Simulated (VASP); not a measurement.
# SnAs (Fm-3m) in VASP: single point with PBEsol

Aim: the single point of SnAs with PBEsol.

All numbers are computed with VASP 6.6.1; they aren't measurements. Logs are shortened: lines on timing, memory, paths and dates and some standing lists are left out, and cuts for length are marked.

**1. The cell of the first run**

The structure is cubic, space group Fm-3m (No. 225). Conventional cell: a = 5.713 Å, b = 5.713 Å, c = 5.713 Å, α = 90.00°, β = 90.00°, γ = 90.00°. Sn (site symmetry m-3m) has 6 As at 2.86 Å within 3.8 Å. As (site symmetry m-3m) has 6 Sn at 2.86 Å within 3.8 Å.

**2. Single point, PBEsol**

Contents of INCAR:

```
SYSTEM = SnAs
PREC     = Accurate       ! precision mode
ENCUT    = 520            ! plane-wave cutoff, eV
EDIFF    = 1E-6           ! SCF threshold, eV
ISMEAR   = 0              ! smearing method
SIGMA    = 0.1            ! smearing width, eV
LREAL    = .FALSE.        ! projectors in reciprocal space
LASPH    = .TRUE.         ! aspherical terms in the spheres
NELM     = 100            ! most SCF steps
ALGO     = Normal         ! electronic algorithm
ISIF     = 2              ! what is computed and relaxed
LWAVE    = .FALSE.        ! write WAVECAR
LCHARG   = .FALSE.        ! write CHGCAR
GGA      = PS             ! functional
NBANDS   = 16             ! bands
```

Contents of KPOINTS:

```
regular mesh
0
G
  28 28 28
  0 0 0
```

Contents of POSCAR:

```
SnAs
1.0
    0.0000000000      2.8565434153      2.8565434153
    2.8565434153      0.0000000000      2.8565434153
    2.8565434153      2.8565434153      0.0000000000
Sn As
1 1
Direct
    0.0000000000      0.0000000000      0.0000000000
    0.5000000000      0.5000000000      0.5000000000
```

Potentials or basis: VASP PAW PBE potentials, release 64 (Sn_d, As).

Started as:

```sh
cat potpaw_PBE.64/Sn_d/POTCAR potpaw_PBE.64/As/POTCAR > POTCAR
mpirun -np 1 vasp_std > vasp.out
```

OUTCAR:

```text
SYSTEM = SnAs
   PREC = Accurate
   ENCUT = 520
   EDIFF = 1E-6
   ISMEAR = 0
   LREAL = .FALSE.
   LASPH = .TRUE.
   NELM = 100
   ISIF = 2
   GGA = PS

 ion  position               nearest neighbor table
   1  0.000  0.000  0.000-   2 2.86   2 2.86   2 2.86   2 2.86   2 2.86   2 2.86
   2  0.500  0.500  0.500-   1 2.86   1 2.86   1 2.86   1 2.86   1 2.86   1 2.86

  LATTYP: Found a face centered cubic cell.
 ALAT       =     5.7130868306

  Lattice vectors:

 A1 = (   0.0000000000,   2.8565434153,   2.8565434153)
 A2 = (   2.8565434153,   0.0000000000,   2.8565434153)
 A3 = (   2.8565434153,   2.8565434153,   0.0000000000)

Analysis of symmetry for initial positions (statically):
=====================================================================
 Subroutine PRICEL returns:
 Original cell was already a primitive cell.

 Routine SETGRP: Setting up the symmetry group for a
 face centered cubic supercell.

 Subroutine GETGRP returns: Found 48 space group operations
 (whereof 48 operations were pure point group operations)
 out of a pool of 48 trial point group operations.

The static configuration has the point symmetry O_h .

Analysis of symmetry for dynamics (positions and initial velocities):
=====================================================================
 Subroutine PRICEL returns:
 Original cell was already a primitive cell.

 Routine SETGRP: Setting up the symmetry group for a
 face centered cubic supercell.

 Subroutine GETGRP returns: Found 48 space group operations
 (whereof 48 operations were pure point group operations)
 out of a pool of 48 trial point group operations.

The dynamic configuration has the point symmetry O_h .

 Subroutine INISYM returns: Found 48 space group operations
 (whereof 48 operations are pure point group operations),
 and found     1 'primitive' translations

----------------------------------------------------------------------------------------

                                     Primitive cell

  volume of cell :      46.6179

  direct lattice vectors                    reciprocal lattice vectors
     0.000000000  2.856543415  2.856543415    -0.175036724  0.175036724  0.175036724
     2.856543415  0.000000000  2.856543415     0.175036724 -0.175036724  0.175036724
     2.856543415  2.856543415  0.000000000     0.175036724  0.175036724 -0.175036724

  length of vectors
     4.039762439  4.039762439  4.039762439     0.303172498  0.303172498  0.303172498

  position of ions in fractional coordinates (direct lattice)
     0.000000000  0.000000000  0.000000000
     0.500000000  0.500000000  0.500000000

  ion indices of the primitive-cell ions
   primitive index   ion index
                 1           1
                 2           2

----------------------------------------------------------------------------------------

 KPOINTS: regular mesh

Automatic generation of k-mesh.
 Grid dimensions read from file:
 generate k-points for:   28   28   28

 Generating k-lattice:

  Cartesian coordinates                     Fractional coordinates (reciprocal lattice)
    -0.006251312  0.006251312  0.006251312     0.035714286  0.000000000  0.000000000
     0.006251312 -0.006251312  0.006251312     0.000000000  0.035714286  0.000000000
     0.006251312  0.006251312 -0.006251312     0.000000000  0.000000000  0.035714286

  Length of vectors
     0.010827589  0.010827589  0.010827589

  Shift w.r.t. Gamma in fractional coordinates (k-lattice)
     0.000000000  0.000000000  0.000000000

 Subroutine IBZKPT returns following result:
 ===========================================

 Found    624 irreducible k-points:

 Following reciprocal coordinates:
            Coordinates               Weight
  0.000000  0.000000  0.000000      1.000000
  0.035714  0.000000  0.000000      8.000000
  0.071429  0.000000  0.000000      8.000000
  0.107143  0.000000  0.000000      8.000000
  0.142857  0.000000  0.000000      8.000000
  0.178571  0.000000  0.000000      8.000000
[... 16 lines left out ...]
  0.285714  0.035714  0.000000     24.000000
  0.321429  0.035714  0.000000     24.000000
 [... further k-points ...]
   k-points           NKPTS =    624   k-points in BZ     NKDIM =    624   number of bands    NBANDS=     16
   number of dos      NEDOS =    301   number of ions     NIONS =      2
   total plane-waves  NPLWV =  27000
   dimension x,y,z NGX =    30 NGY =   30 NGZ =   30
   dimension x,y,z NGXF=    60 NGYF=   60 NGZF=   60
   ions per type =               1   1
   NGX,Y,Z   is equivalent  to a cutoff of  12.35, 12.35, 12.35 a.u.
   NGXF,Y,Z  is equivalent  to a cutoff of  24.69, 24.69, 24.69 a.u.
 SYSTEM =  SnAs
   PREC   = accura    normal or accurate (medium, high low for compatibility)
   ISTART =      0    job   : 0-new  1-cont  2-samecut
   ICHARG =      2    charge: 1-file 2-atom 10-const
   ISPIN  =      1    spin polarized calculation?
   LNONCOLLINEAR =      F non collinear calculations
   LSORBIT =      F    spin-orbit coupling
   LASPH  =      T    aspherical Exc in radial PAW
   ENCUT  =  520.0 eV  38.22 Ry    6.18 a.u.   7.51  7.51  7.51*2*pi/ulx,y,z
   NELM   =    100;   NELMIN=  2; NELMDL= -5     # of ELM steps
   EDIFF  = 0.1E-05   stopping-criterion for ELM
   LREAL  =      F    real-space projection
   EDIFFG = 0.1E-04   stopping-criterion for IOM
   NSW    =      0    number of steps for IOM
   IBRION =     -1    ionic relax: 0-MD 1-quasi-New 2-CG
   NFREE  =      0    steps in history (QN), initial steepest desc. (CG)
   ISIF   =      2    stress and relaxation
   ISYM   =      2    0-nonsym 1-usesym 2-fastsym
   POTIM  = 0.5000    time-step for ionic-motion
   TEBEG  =    0.0;   TEEND  =   0.0 temperature during run
   PSTRESS=    0.0 pullay stress
   NELECT =      19.0000    total number of electrons
   NUPDOWN=      -1.0000    fix difference up-down
   EMIN   =  10.00;   EMAX   =-10.00  energy-range for DOS
   EFERMI =   0.00;   METHOD = LEGACY
   ISMEAR =     0;   SIGMA  =   0.10  broadening in eV -4-tet -1-fermi 0-gaus
   EFERMI_NEDOS =   21; number of points for ismear=-14 and -15
   IALGO  =     38    algorithm
   IMIX   =      4    mixing-type and parameters
     AMIX     =   0.40;   BMIX     =  1.00
     AMIX_MAG =   1.60;   BMIX_MAG =  1.00
  volume/ion in A,a.u.               =      23.31       157.30
  Fermi-wavevector in a.u.,A,eV,Ry     =   1.213785  2.293722 20.045120  1.473275
  Thomas-Fermi vector in A             =   2.349226
   LORBIT       =      0    0 simple, 1 ext, 2 COOP (PROOUT), +10 PAW based schemes
   GGA     = PS    functional components
   LHFCALC =     F    Hartree Fock is set to
   AEXX    =    0.0000 exact exchange contribution
   IVDW    =     0    specifies the selected vdW correction
   LEPSILON=     F    determine dielectric tensor
   LRPA    =     F    only Hartree local field effects (RPA)
 non-spin polarized calculation
 Gauss-broadening in eV      SIGMA  =   0.10
  energy-cutoff  :      520.00
  volume of cell :       46.62
 maximum number of plane-waves:      1283
   NGX = 15   NGY = 15   NGZ = 15

 number of electron      18.9999990 magnetization

 Free energy of the ion-electron system (eV)
  ---------------------------------------------------
  ext. energy  EPLUGINS =         0.00000000
  ---------------------------------------------------
  free energy    TOTEN  =        -9.54404546 eV

  energy without entropy =       -9.54032895  energy(sigma->0) =       -9.54218720

 E-fermi :   6.9773     XC(G=0): -10.4888

 val. band max:        6.9772114451   @ k =  -0.3214   0.4643   0.1786
 cond. band min:       6.9857350996   @ k =  -0.4286   0.1429   0.0000
 fundamental gap:      0.0085236545
 Fermi energy:         6.9773135896

 k-point     1 :       0.0000    0.0000    0.0000
  band No.  band energies     occupation
      1     -14.4750      2.00000
      2     -14.4750      2.00000
      3     -14.4635      2.00000
      4     -14.4635      2.00000
      5     -14.4635      2.00000
      6      -6.2539      2.00000
[... 8 lines left out ...]
     15      12.9767      0.00000
     16      12.9767      0.00000

 k-point     2 :       0.0357    0.0000    0.0000
  band No.  band energies     occupation
      1     -14.4751      2.00000
      2     -14.4751      2.00000
      3     -14.4635      2.00000
      4     -14.4633      2.00000
      5     -14.4633      2.00000
      6      -6.2385      2.00000
[... 8 lines left out ...]
     15      13.0260      0.00000
     16      13.0260      0.00000

 k-point     3 :       0.0714    0.0000    0.0000
  band No.  band energies     occupation
      1     -14.4755      2.00000
      2     -14.4755      2.00000
      3     -14.4634      2.00000
      4     -14.4626      2.00000
      5     -14.4626      2.00000
      6      -6.1922      2.00000
[... 8 lines left out ...]
     15      13.1435      0.00000
     16      13.1435      0.00000

 k-point     4 :       0.1071    0.0000    0.0000
  band No.  band energies     occupation
      1     -14.4762      2.00000
      2     -14.4762      2.00000
      3     -14.4632      2.00000
      4     -14.4614      2.00000
      5     -14.4614      2.00000
      6      -6.1155      2.00000
[... 8 lines left out ...]
     15      13.3139      0.00000
     16      13.3139      0.00000
[... 324 lines left out ...]
 k-point    22 :       0.2500    0.0357    0.0000
  band No.  band energies     occupation
      1     -14.4828      2.00000
      2     -14.4801      2.00000
      3     -14.4621      2.00000
      4     -14.4540      2.00000
      5     -14.4524      2.00000
      6      -5.5714      2.00000
[... 8 lines left out ...]
     15      14.3597      0.00000
     16      14.7066      0.00000

 k-point    23 :       0.2857    0.0357    0.0000
  band No.  band energies     occupation
      1     -14.4845      2.00000
      2     -14.4819      2.00000
      3     -14.4617      2.00000
      4     -14.4515      2.00000
      5     -14.4497      2.00000
      6      -5.3655      2.00000
[... 8 lines left out ...]
     15      14.7623      0.00000
     16      15.1388      0.00000

 k-point    24 :       0.3214    0.0357    0.0000
  band No.  band energies     occupation
      1     -14.4862      2.00000
      2     -14.4837      2.00000
      3     -14.4613      2.00000
      4     -14.4489      2.00000
      5     -14.4471      2.00000
      6      -5.1391      2.00000
[... 8 lines left out ...]
     15      15.2175      0.00000
     16      15.6146      0.00000

 [... further k-points ...]
[... 5 lines left out ...]
  --------------------------------------------------------------------------------------
  -------------------------------------------------------------------------------------
  Total        0.0249993      0.0249993      0.0249993      0.0000000      0.0000000     -0.0000000
  in kB        0.8591824      0.8591824      0.8591824      0.0000000      0.0000000     -0.0000000
  external PRESSURE =       0.8591824 kB  Pullay stress =       0.0000000 kB

 VOLUME and BASIS-vectors are now :
 -----------------------------------------------------------------------------
  energy-cutoff  :      520.00
  volume of cell :       46.62
      direct lattice vectors                 reciprocal lattice vectors
     0.000000000  2.856543415  2.856543415    -0.175036724  0.175036724  0.175036724
     2.856543415  0.000000000  2.856543415     0.175036724 -0.175036724  0.175036724
     2.856543415  2.856543415  0.000000000     0.175036724  0.175036724 -0.175036724

 POSITION                                       TOTAL-FORCE (eV/Angst)
 -----------------------------------------------------------------------------------
      0.00000      0.00000      0.00000         0.000000      0.000000     -0.000000
      2.85654      2.85654      2.85654        -0.000000     -0.000000      0.000000
 -----------------------------------------------------------------------------------
    total drift:                               -0.000000      0.000000      0.000000

  FREE ENERGIE OF THE ION-ELECTRON SYSTEM (eV)
  ---------------------------------------------------
  free  energy   TOTEN  =        -9.5440454597 eV

  energy  without entropy=       -9.5403289459  energy(sigma->0) =       -9.54218720
```

Run time: 15 min. Hardware: 1 thread of AMD EPYC 7R13, shared host; peak memory 0.54 GiB.

What came out:

* Free energy: -9.5440 eV
* Pressure: 0.1 GPa
* Band gap on the k mesh: zero (an odd number of electrons rules out a gap without spin polarisation)

Caveat: the PAW data sets were made with another functional, which shifts forces and pressure a little; spin-orbit coupling is left out, which moves the levels of the heavy elements.
